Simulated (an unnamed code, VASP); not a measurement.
# Cross-check of AlCo between VASP and the unnamed code

Wanted: the spread between two codes on one cell, functional and k mesh. The structure shown is the end of the unnamed-code relaxation below.

Calculated with the unnamed code; plane waves, with VASP 6.6.1 beside it; PBEsol.

## Step 1: The structure

It takes space group P4/mmm (No. 123, tetragonal). The conventional cell has a = 2.907 Å, b = 2.907 Å, c = 2.764 Å, α = 90.00°, β = 90.00°, γ = 90.00°. Nearest to Al lie 8 Co at 2.48 Å and 2 Al at 2.76 Å. Co has 8 Al at 2.48 Å and 2 Co at 2.76 Å nearest. Farther neighbours are not listed.

As a file:

```cif
data_structure
_symmetry_space_group_name_H-M 'P 1'
_symmetry_Int_Tables_number 1
_cell_length_a 2.9069
_cell_length_b 2.9069
_cell_length_c 2.7637
_cell_angle_alpha 90.000
_cell_angle_beta 90.000
_cell_angle_gamma 90.000
_cell_volume 23.35
loop_
_atom_site_label
_atom_site_type_symbol
_atom_site_fract_x
_atom_site_fract_y
_atom_site_fract_z
_atom_site_occupancy
Al1 Al 0.00000 0.00000 0.00000 1
Co2 Co 0.50000 0.50000 0.50000 1
```

## Step 2: unnamed code: relaxation, PBEsol

The unnamed code runs on its PAW soft_1 files.

This run makes the geometry at which the two programs are then compared.

input.yaml reads:

```yaml
crystal:
  lattice:
    - [2.9068751965, 0.0, 0.0]
    - [0.0, 2.9068751965, 0.0]
    - [0.0, 0.0, 2.7810172892]
  atoms:
    - { symbol: Al, position: [0.0, 0.0, 0.0] }
    - { symbol: Co, position: [0.5, 0.5, 0.5] }
kpoints:
  mp_grid: { grid: [16, 16, 16] }
hamiltonian:
  xc: pbesol
  pseudopotentials: { kind: paw, paw: { folder: soft_1 }, xc_functional: pbe }
scf:
  occupations: { method: methfessel_paxton, width: 0.2 }
output:
  forces: true
  stress: true
  eigenvalues: true
relax:
  adjacent_minimum: "off"
  f_tol: 0.001
  max_steps: 60
  cell: { stress_tol: 0.01, fix: [a, b, gamma] }
```

On the command line:

```
dft run input.yaml --threads 4 --pin off --max-ram 10240MiB --backend cpu --events-out ev --progress --plain --runs-dir out
```

Numbers of over 12 decimals in the logs are rounded to 6 here.

What it wrote:

```text
Engine: dft, aarch64-unknown-linux-gnu
Pseudopotentials: kind: paw
Pseudopotential: Al, paw, valence charge 3, recommended cutoff 420 eV (normal), soft_1/Al.paw
Pseudopotential: Co, paw, valence charge 17, recommended cutoff 420 eV (normal), soft_1/Co.paw
Functional definition: PBEsol
  exchange = pbesol_x
  correlation = pbesol_c
Crystal: 2 atoms, lattice volume = 23.499 Å³
Basis set: ecut = 420 eV, 461 PW (Γ), exchange–correlation on 40×40×40 points (8 copies of the dense FFT grid, shifted against one another)
Bands: 14, of which v1, the nominal top of the filled ones, is band 10 counted from 1 (9 counted from 0)
Symmetry: 16 space group operations
Space group: P4/mmm (ITA 123), of the structure as read, at distance tolerance 2.9e-5 Å
k-points: 405 of 4096
Non-local potential: Al, projectors of the file, l = 0: 2, l = 1: 2, l = 2: 1
Non-local potential: Co, projectors of the file, l = 0: 3, l = 1: 2, l = 2: 3, l = 3: 1
PAW form: soft (Blöchl's): semilocal exchange-correlation on the pseudo side does not see the compensation charge
PAW frozen core: Al, regenerated for the run's functional, and the local potential with it (the file was generated under x = pbe(κ = 0.804, μ = 0.219515), c = pbe(β = 0.066725))
PAW frozen core: Co, regenerated for the run's functional, and the local potential with it (the file was generated under x = pbe(κ = 0.804, μ = 0.219515), c = pbe(β = 0.066725))
PAW one-centre angular grid: Al, 110 points (default); XC on 64 Gauss nodes
PAW one-centre angular grid: Co, 590 points (default); XC on 64 Gauss nodes
Initial density: superposition of atomic densities (chi_scale 0.1, normalization cell, long waves kept (reshape's long-wave potential 0.00 eV rms))
Initial wavefunctions: pseudopotential atomic-orbital guess
Functional: x = pbesol(κ = 0.804, μ = 0.123457), c = pbesol(β = 0.046)
SCF iter   1: F=—  HF=-5618.977442 eV  |F-HF|=—  |Δ(HF+E_count)|=         —  Δρ=7.81e-2  dr2=1.25e0  ethr=3.10e-3  ⟨swp⟩=4.0  Hψ=25802  notcnv=0
preconditioner: auto → none  [metal: Δε(μ)=0.005 eV  Ē_g=8.385 eV  σ=0.200 eV  W_gap=0.02  n_scr=6 (ndim 8)  ℏωp=26.5 eV  f_vac=0.000  D(μ)=1.06/eV (n_scr^D=6)  sad-step TF]
SCF iter   2: F=—  HF=-5618.962870 eV  |F-HF|=—  |Δ(HF+E_count)|=   1.46e-2  S|Δr|=    0.00e0  Δρ=8.16e-2  dr2=1.38e0  ethr=3.10e-3  ⟨swp⟩=1.0  Hψ=8910  notcnv=0
SCF iter   3: F=—  HF=-5618.744179 eV  |F-HF|=—  |Δ(HF+E_count)|=   2.19e-1  S|Δr|=    0.00e0  Δρ=1.44e-2  dr2=4.27e-2  ethr=3.10e-3  ⟨swp⟩=2.5  Hψ=8666  notcnv=0
SCF iter   4: F=—  HF=-5618.736190 eV  |F-HF|=—  |Δ(HF+E_count)|=   7.99e-3  S|Δr|=    0.00e0  Δρ=4.34e-3  dr2=3.28e-3  ethr=2.13e-4  ⟨swp⟩=1.1  Hψ=8741  notcnv=0  defer=10
SCF iter   5: F=—  HF=-5618.735562 eV  |F-HF|=—  |Δ(HF+E_count)|=   6.28e-4  S|Δr|=    0.00e0  Δρ=3.82e-4  dr2=2.74e-5  ethr=1.64e-5  ⟨swp⟩=1.3  Hψ=6140  notcnv=0  defer=10
SCF iter   6: F=—  HF=-5618.735560 eV  |F-HF|=—  |Δ(HF+E_count)|=   2.69e-6  S|Δr|=    0.00e0  Δρ=3.36e-5  dr2=1.28e-7  ethr=1.37e-7  ⟨swp⟩=2.1  Hψ=8083  notcnv=0  defer=10
SCF iter   7: F=-5618.735560 eV  HF=-5618.735560 eV  |F-HF|=4.81e-9  |Δ(HF+E_count)|=   1.21e-7  S|Δr|=    0.00e0  Δρ=6.63e-6  dr2=3.88e-9  ethr=5.00e-10  ⟨swp⟩=5.2  Hψ=25736  notcnv=0
SCF 1 converged in 7 iterations: F = -5618.735560 eV  dr2 = 3.88e-9
  greatest PAW one-centre occupation: 1.001 electrons in one spin orbital (limit 2), on the Co atom at site 1 (counted from 0), in its partial waves of l = 1
relax step   1: F+E_penalty+E_count = -5618.73555958 eV  Δ(F+E_penalty+E_count) = +0.000e0 eV  max|allowed force component| = 1.193e-29 eV/Å  Δτ_max = 0.0000 Å  P = -7.517 GPa  Ω = 23.499 Å³  fix = [a, b, gamma]  reactions: a -10.223, b -10.223 GPa  (7 SCF iters, dr2 threshold 1.00e-7 eV, accepted)
[...]
relax step   2: F+E_penalty+E_count = -5618.73650437 eV  Δ(F+E_penalty+E_count) = -9.448e-4 eV  max|allowed force component| = 3.451e-30 eV/Å  Δτ_max = 0.0000 Å  P = -6.718 GPa  Ω = 23.392 Å³  energy of the carried Pulay correction = +4.546e-5 eV  fix = [a, b, gamma]  reactions: a -9.787, b -9.787 GPa  (4 SCF iters, dr2 threshold 2.00e-7 eV, accepted)
[...]
relax step   3: F+E_penalty+E_count = -5618.73659348 eV  Δ(F+E_penalty+E_count) = -8.910e-5 eV  max|allowed force component| = 2.367e-29 eV/Å  Δτ_max = 0.0000 Å  P = -6.409 GPa  Ω = 23.352 Å³  energy of the carried Pulay correction = +6.277e-5 eV  fix = [a, b, gamma]  reactions: a -9.620, b -9.620 GPa  (3 SCF iters, dr2 threshold 2.00e-7 eV, accepted)
[...]
relax step   4: F+E_penalty+E_count = -5618.73659313 eV  Δ(F+E_penalty+E_count) = +3.429e-7 eV  max|allowed force component| = 9.032e-29 eV/Å  Δτ_max = 0.0000 Å  P = -6.415 GPa  Ω = 23.353 Å³  energy of the carried Pulay correction = +6.238e-5 eV  fix = [a, b, gamma]  reactions: a -9.623, b -9.623 GPa  (3 SCF iters, dr2 threshold 4.43e-10 eV, accepted)
[...]
relax step   5: F+E_penalty+E_count = -5618.73653081 eV  Δ(F+E_penalty+E_count) = +6.232e-5 eV  max|allowed force component| = 1.262e-29 eV/Å  Δτ_max = 0.0000 Å  P = -6.417 GPa  Ω = 23.353 Å³  fix = [a, b, gamma]  reactions: a -9.624, b -9.624 GPa  stress off target by 4.24e-3 GPa on what of the cell is left free  SCF on the basis re-selected at this cell (its energy is not comparable with the rows above)  (5 SCF iters)
basis re-selected at this cell: Δ(F+E_penalty+E_count) = +6.232e-5 eV, ΔP = -0.002 GPa vs the last step (what re-selecting the basis moved, of the pressure what is left beyond the Pulay correction that the steps carried, after the strain that the cell walked since its last selection, with what the two solves' SCF thresholds leave and, on support functions, any second-order correction that the steps lacked; it is no m [...]
SCF converged after 5 iterations
Stability not checked: this state was not tested for a lower state beside it, because cold or Methfessel-Paxton smearing, or corrected tetrahedra, fill the levels in a way that the test cannot read (fill_not_monotonic; see scf.lower_state_search)
Free energy (F): -5618.736531 eV
Harris-Foulkes:  -5618.736531 eV  (|F-HF|=0.00e0)
Internal energy: -5618.735104 eV  (E = F + TS)
E sigma→0 (E₀):  -5618.736174 eV
Entropy (-TS):   -0.001427 eV (-0.713 meV/atom)
Fermi energy:    14.146039 eV
--- Per-component energies (eV) ---
  E_band       = -287.714621
  E_kinetic    = 321.680463
  E_local      = -3506.347073  (includes V_loc(G=0)·N_el)
  E_nonlocal   = 449.874487
  E_hartree    = 1581.843727
  E_xc         = -131.052044
  E_vxc        = -150.333372  (∫ρ·V_xc dr)
  E_paw        = -2000.406548  (= ΣΔE_a)
  E_vpaw       = -566.276504  (= ΣTr[D̂ρ^β])
  E_aug_tail   = -0.000019  (compensation charges beyond the density's cutoff)
  E_ewald      = -2334.535656
  E_core_change = 0.207559  (= ΣΔE_core)
  E_smearing   = -0.001427  (= −TS)
  E_closure    = -0.000000  (closes the sum)
  Σ components = -5618.736531   (vs F -5618.736531, Δ=0.00e0)
--- Forces (eV/Å), atoms counted from 1 ---
  atom   1  Al     0.00000000     0.00000000     0.00000000
  atom   2  Co    -0.00000000     0.00000000     0.00000000
  max |Σ_I F_I| component: 2.52e-29 eV/Å
--- Stress (GPa, compression-positive) ---
       -9.623698       0.000000       0.000000
        0.000000      -9.623698       0.000000
        0.000000       0.000000      -0.004236
  P = ⅓ Tr σ = -6.4172 GPa (-64.172 kbar)
--- Band table (eV; the first three rows and the last of 405) ---
  k-point 0: bands = [... 6 lower, 11.2764, 13.2614, 13.4699, 13.4699, 19.4787, 19.4787, 21.3440, 22.6920]
  k-point 1: bands = [... 6 lower, 11.2812, 13.2670, 13.4189, 13.4189, 19.5925, 19.5925, 20.3680, 22.6886]
  k-point 2: bands = [... 6 lower, 11.2832, 13.2803, 13.2803, 13.2831, 18.8701, 19.9204, 19.9204, 22.6786]
  k-point 404: bands = [... 6 lower, 10.3077, 13.8944, 14.0835, 16.4739, 16.4739, 16.6532, 18.2455, 19.1301]
--- Relaxed structure (4 steps of the walk, 4 accepted, 1 SCFs on fresh bases) ---
  F+E_penalty+E_count = -5618.73653081 eV   max|allowed force component| = 1.262e-29 eV/Å   (the final SCF, on the basis selected at the relaxed cell)
  cell:  # Å, volume = 23.3527 Å³
    - [2.9068751965, 0.0, 0.0]
    - [0.0, 2.9068751965, 0.0]
    - [0.0, 0.0, 2.763658]
  atoms:
    - { symbol: Al, position: [0, 0, 0.0] }
    - { symbol: Co, position: [0.500000, 0.500000, 0.5] }
```

The job ended after 7.5 s (4 threads of Arm Neoverse V2, shared host; peak memory 0.44 GiB).

In the SCF lines HF is the Harris–Foulkes energy and dr2 the Hartree energy of the density residual, in eV; the loop may stop once dr2 is under the threshold and the program's other checks hold. Hψ counts applications of the Hamiltonian.

## Step 3: VASP: single point, PBEsol, pair 1

The same cell, functional, mesh and smearing now go to VASP, with its own data sets.

Lines of VASP's logs that name or quote its potential files are left out.

INCAR reads:

```
SYSTEM = AlCo
PREC = Accurate
ENCUT = 600
EDIFF = 1E-06
NELM = 120
ISMEAR = 1
SIGMA = 0.2
LREAL = .FALSE.
ALGO = Normal
GGA = PS
NBANDS = 12
LASPH = .TRUE.
LORBIT = 11
LWAVE = .FALSE.
LCHARG = .FALSE.
ISIF = 2
GGA_COMPAT = .FALSE.
KPAR = 2
```

POSCAR reads:

```
AlCo
1.0
    2.9068751965      0.0000000000      0.0000000000
    0.0000000000      2.9068751965      0.0000000000
    0.0000000000      0.0000000000      2.7636579838
Al Co
1 1
Direct
    0.0000000000      0.0000000000      0.0000000000
    0.5000000000      0.5000000000      0.5000000000
```

KPOINTS reads:

```
Automatic mesh
0
Gamma
16 16 16
0 0 0
```

PAW data sets: Al and Co (PBE family, release 64).

On the command line:

```
mpirun -np 2 vasp_std
```

What it wrote:

```text
[banner, memory and clock lines left out]
running    2 mpi-ranks, on    1 nodes
 distrk:  each k-point on    1 cores,    2 groups
 distr:  one band on    1 cores,    1 groups

 POSCAR found type information on POSCAR AlCo
 POSCAR found :  2 types and       2 ions
|                                                                             |
|               ----> ADVICE to this user running VASP <----                  |
|                                                                             |
|     You enforced a specific xc type in the INCAR file but a different       |
|     [... a line on the potential file left out ...]
|     I HOPE YOU KNOW WHAT YOU ARE DOING!                                     |
|                                                                             |

 LDA part: xc-table for (Slater+PW92), standard interpolation
 POSCAR, INCAR and KPOINTS ok, starting setup
 FFT: planning ... GRIDC
 FFT: planning ... GRID_SOFT
 FFT: planning ... GRID
 WAVECAR not read
 entering main loop
       N       E                     dE             d eps       ncg     rms          rms(c)
DAV:   1     0.387877576114E+02    0.38788E+02   -0.58152E+03  9752   0.118E+03
DAV:   2    -0.131944348407E+02   -0.51982E+02   -0.48062E+02 10016   0.190E+02
DAV:   3    -0.149059168964E+02   -0.17115E+01   -0.16955E+01 11768   0.407E+01
DAV:   4    -0.149330676748E+02   -0.27151E-01   -0.27141E-01 11032   0.460E+00
DAV:   5    -0.149339909950E+02   -0.92332E-03   -0.92330E-03 11872   0.935E-01    0.133E+01
DAV:   6    -0.181712577013E+02   -0.32373E+01   -0.71302E+01 10828   0.113E+02    0.188E+01
DAV:   7    -0.130811214380E+02    0.50901E+01   -0.32814E+01 10956   0.723E+01    0.187E+00
DAV:   8    -0.130541473485E+02    0.26974E-01   -0.21870E-01 10516   0.377E+00    0.118E+00
DAV:   9    -0.130400739938E+02    0.14073E-01   -0.22515E-02 12844   0.187E+00    0.327E-01
DAV:  10    -0.130395119729E+02    0.56202E-03   -0.52459E-04 11092   0.179E-01    0.135E-01
DAV:  11    -0.130394912991E+02    0.20674E-04   -0.25961E-05 11968   0.469E-02    0.143E-02
DAV:  12    -0.130394905511E+02    0.74793E-06   -0.18416E-06  9044   0.134E-02
   1 F= -.13039491E+02 E0= -.13039023E+02  d E =-.140165E-02
```

OUTCAR, selected parts (step 3):

```text
ion  position               nearest neighbor table
   1  0.000  0.000  0.000-   2 2.48   2 2.48   2 2.48   2 2.48   2 2.48   2 2.48   2 2.48   2 2.48

  LATTYP: Found a simple tetragonal cell.
 ALAT       =     2.9068751965
 C/A-ratio  =     0.9507315578

 Subroutine GETGRP returns: Found 16 space group operations
 (whereof 16 operations were pure point group operations)

The static configuration has the point symmetry D_4h.

 Found    405 irreducible k-points:

   k-points           NKPTS =    405   k-points in BZ     NKDIM =    405   number of bands    NBANDS=     12

   dimension x,y,z NGX =    24 NGY =   24 NGZ =   24
   dimension x,y,z NGXF=    48 NGYF=   48 NGZF=   48

   ENCUT  =  600.0 eV  44.10 Ry    6.64 a.u.   5.81  5.81  5.52*2*pi/ulx,y,z

   NELECT =      12.0000    total number of electrons

 k-points in reciprocal lattice and weights: Automatic mesh
   0.00000000  0.00000000  0.00000000       0.000
   0.06250000  0.00000000  0.00000000       0.001
   0.12500000  0.00000000  0.00000000       0.001
   0.18750000  0.00000000  0.00000000       0.001
   0.25000000  0.00000000  0.00000000       0.001
   0.31250000  0.00000000  0.00000000       0.001
   0.37500000  0.00000000  0.00000000       0.001
   0.43750000  0.00000000  0.00000000       0.001
   0.50000000  0.00000000  0.00000000       0.000
[...]
0.50000000  0.43750000  0.50000000       0.001
   0.50000000  0.50000000  0.50000000       0.000

 average (electrostatic) potential at core
       1 -69.0965       2 -77.7118

 E-fermi :  10.2829

 k-point     1 :       0.0000    0.0000    0.0000
  band No.  band energies     occupation
    ...
      2       7.3442      2.00000
      3       7.4318      2.00000
      4       9.3972      2.00000
      5       9.6058      2.00002
      6       9.6058      2.00002
      7      15.6448      0.00000
      8      15.6448      0.00000
      9      17.5100      0.00000
     10      18.8603      0.00000
     11      19.1170      0.00000
    ...

 k-point     2 :       0.0625    0.0000    0.0000
  band No.  band energies     occupation
    ...
      2       7.3392      2.00000
      3       7.4434      2.00000
      4       9.3560      2.00000
      5       9.5748      2.00001
      6       9.6094      2.00002
      7      14.9942      0.00000
      8      15.7491      0.00000
      9      17.6037      0.00000
     10      19.0006      0.00000
     11      19.6101      0.00000
    ...

 k-point     3 :       0.1250    0.0000    0.0000
  band No.  band energies     occupation
    ...
      2       7.2956      2.00000
      3       7.4881      2.00000
      4       9.2434      2.00000
      5       9.4886      2.00000
      6       9.6196      2.00003
      7      13.7690     -0.00000
      8      16.0516      0.00000
      9      17.8782      0.00000
     10      18.9847      0.00000
     11      20.7738      0.00000
    ...

  Total       -1.3887299     -1.3887299      0.0153327      0.0000000      0.0000000      0.0000000
  in kB      -95.2777104    -95.2777104      1.0519450      0.0000000      0.0000000      0.0000000
  external PRESSURE =     -63.1678253 kB  Pullay stress =       0.0000000 kB

  energy-cutoff  :      600.00
  volume of cell :       23.35
      direct lattice vectors                 reciprocal lattice vectors
     2.906875197  0.000000000  0.000000000     0.344012017  0.000000000  0.000000000
     0.000000000  2.906875197  0.000000000     0.000000000  0.344012017  0.000000000
     0.000000000  0.000000000  2.763657984     0.000000000  0.000000000  0.361839275

 POSITION                                       TOTAL-FORCE (eV/Angst)
 -----------------------------------------------------------------------------------
      0.00000      0.00000      0.00000         0.000000      0.000000      0.000000
      1.45344      1.45344      1.38183         0.000000      0.000000      0.000000
 -----------------------------------------------------------------------------------
    total drift:                                0.000000     -0.000000     -0.000000

  FREE ENERGIE OF THE ION-ELECTRON SYSTEM (eV)
  ---------------------------------------------------
  free  energy   TOTEN  =       -13.0394905511 eV

  energy  without entropy=      -13.0380888963  energy(sigma->0) =      -13.03902333

 total charge
# of ion       s       p       d       tot
------------------------------------------
    1        0.393   0.424   0.000   0.817
    2        0.434   0.500   7.506   8.440
--------------------------------------------------
tot          0.827   0.924   7.506   9.257

[... 3 further parts left out ...]
```

This run has no spin polarisation, so a moment on Co, if there is one, isn't seen.

## Step 4: Side by side

Known differences besides the potentials themselves: the data sets hold 20 valence electrons in the unnamed code (on its PAW soft_1 files) and 12 in VASP; the cutoff is 420 eV in the unnamed code and 600 eV in VASP; the unnamed code makes its cores anew for this functional, VASP keeps those of its PBE data sets; the unnamed code's pressure holds a Pulay correction, VASP's none. Total energies have different zeros and are not compared.

Both answers:

```tsv
quantity	unnamed code	VASP	difference
pressure (GPa)	-6.42	-6.32	-0.10
```

## Step 5: unnamed code: relaxation, PBEsol

This run makes the geometry at which the two programs are then compared. The cell compared in this pair holds 23.67 Å³, against 23.35 Å³ for the pair before.

The structure compared here is the end of the unnamed-code relaxation.

input.yaml: that of step 2 with these lines changed.

```diff
@@ -2,5 +2,5 @@
   lattice:
-    - [2.9068751965, 0.0, 0.0]
-    - [0.0, 2.9068751965, 0.0]
-    - [0.0, 0.0, 2.7810172892]
+    - [2.9350972858, 0.0, 0.0]
+    - [0.0, 2.9350972858, 0.0]
+    - [0.0, 0.0, 2.7636579838]
   atoms:
```

On the command line:

```
dft run input.yaml --threads 4 --pin off --max-ram 10240MiB --backend cpu --events-out ev --progress --plain --runs-dir out
```

What it wrote:

```text
[...]
Crystal: 2 atoms, lattice volume = 23.808 Å³
Basis set: ecut = 420 eV, 461 PW (Γ), exchange–correlation on 40×40×40 points (8 copies of the dense FFT grid, shifted against one another)
Bands: 14, of which v1, the nominal top of the filled ones, is band 10 counted from 1 (9 counted from 0)
Symmetry: 16 space group operations
[...]
k-points: 405 of 4096
[...]
k-point 404: bands = [... 6 lower, 10.1499, 13.6475, 13.8875, 16.2389, 16.2389, 16.4645, 17.9025, 18.7156]
--- Relaxed structure (4 steps of the walk, 4 accepted, 1 SCFs on fresh bases) ---
[...]
cell:  # Å, volume = 23.6697 Å³
    - [2.9350972858, 0.0, 0.0]
    - [0.0, 2.9350972858, 0.0]
    - [0.0, 0.0, 2.747568]
  atoms:
    - { symbol: Al, position: [0, 0, 0.0] }
    - { symbol: Co, position: [0.5, 0.5, 0.5] }
[key lines of the parts left out:]
SCF converged after 5 iterations
Free energy (F): -5618.705128 eV
Fermi energy:    13.894461 eV
P = ⅓ Tr σ = -8.3306 GPa (-83.306 kbar)
```

The job ended after 8 s (4 threads of Arm Neoverse V2, shared host; peak memory 0.42 GiB).

(Continued in part 2 of 2.)

[Lines on the potential files, build, host, timing and source positions are cut from VASP's logs without a mark.]

[Logs are printed without paths, hosts, clocks, repeated set-up lines and the standing remarks that a program may print on its own settings, such as how far it seeks lower states.]

[Hosts, paths, dates, database ids (printed as entryN), source tags and the programs' standing remarks are cut or masked in the printed files.]

[VASP runs that did not converge can be left out without a line of their own.]
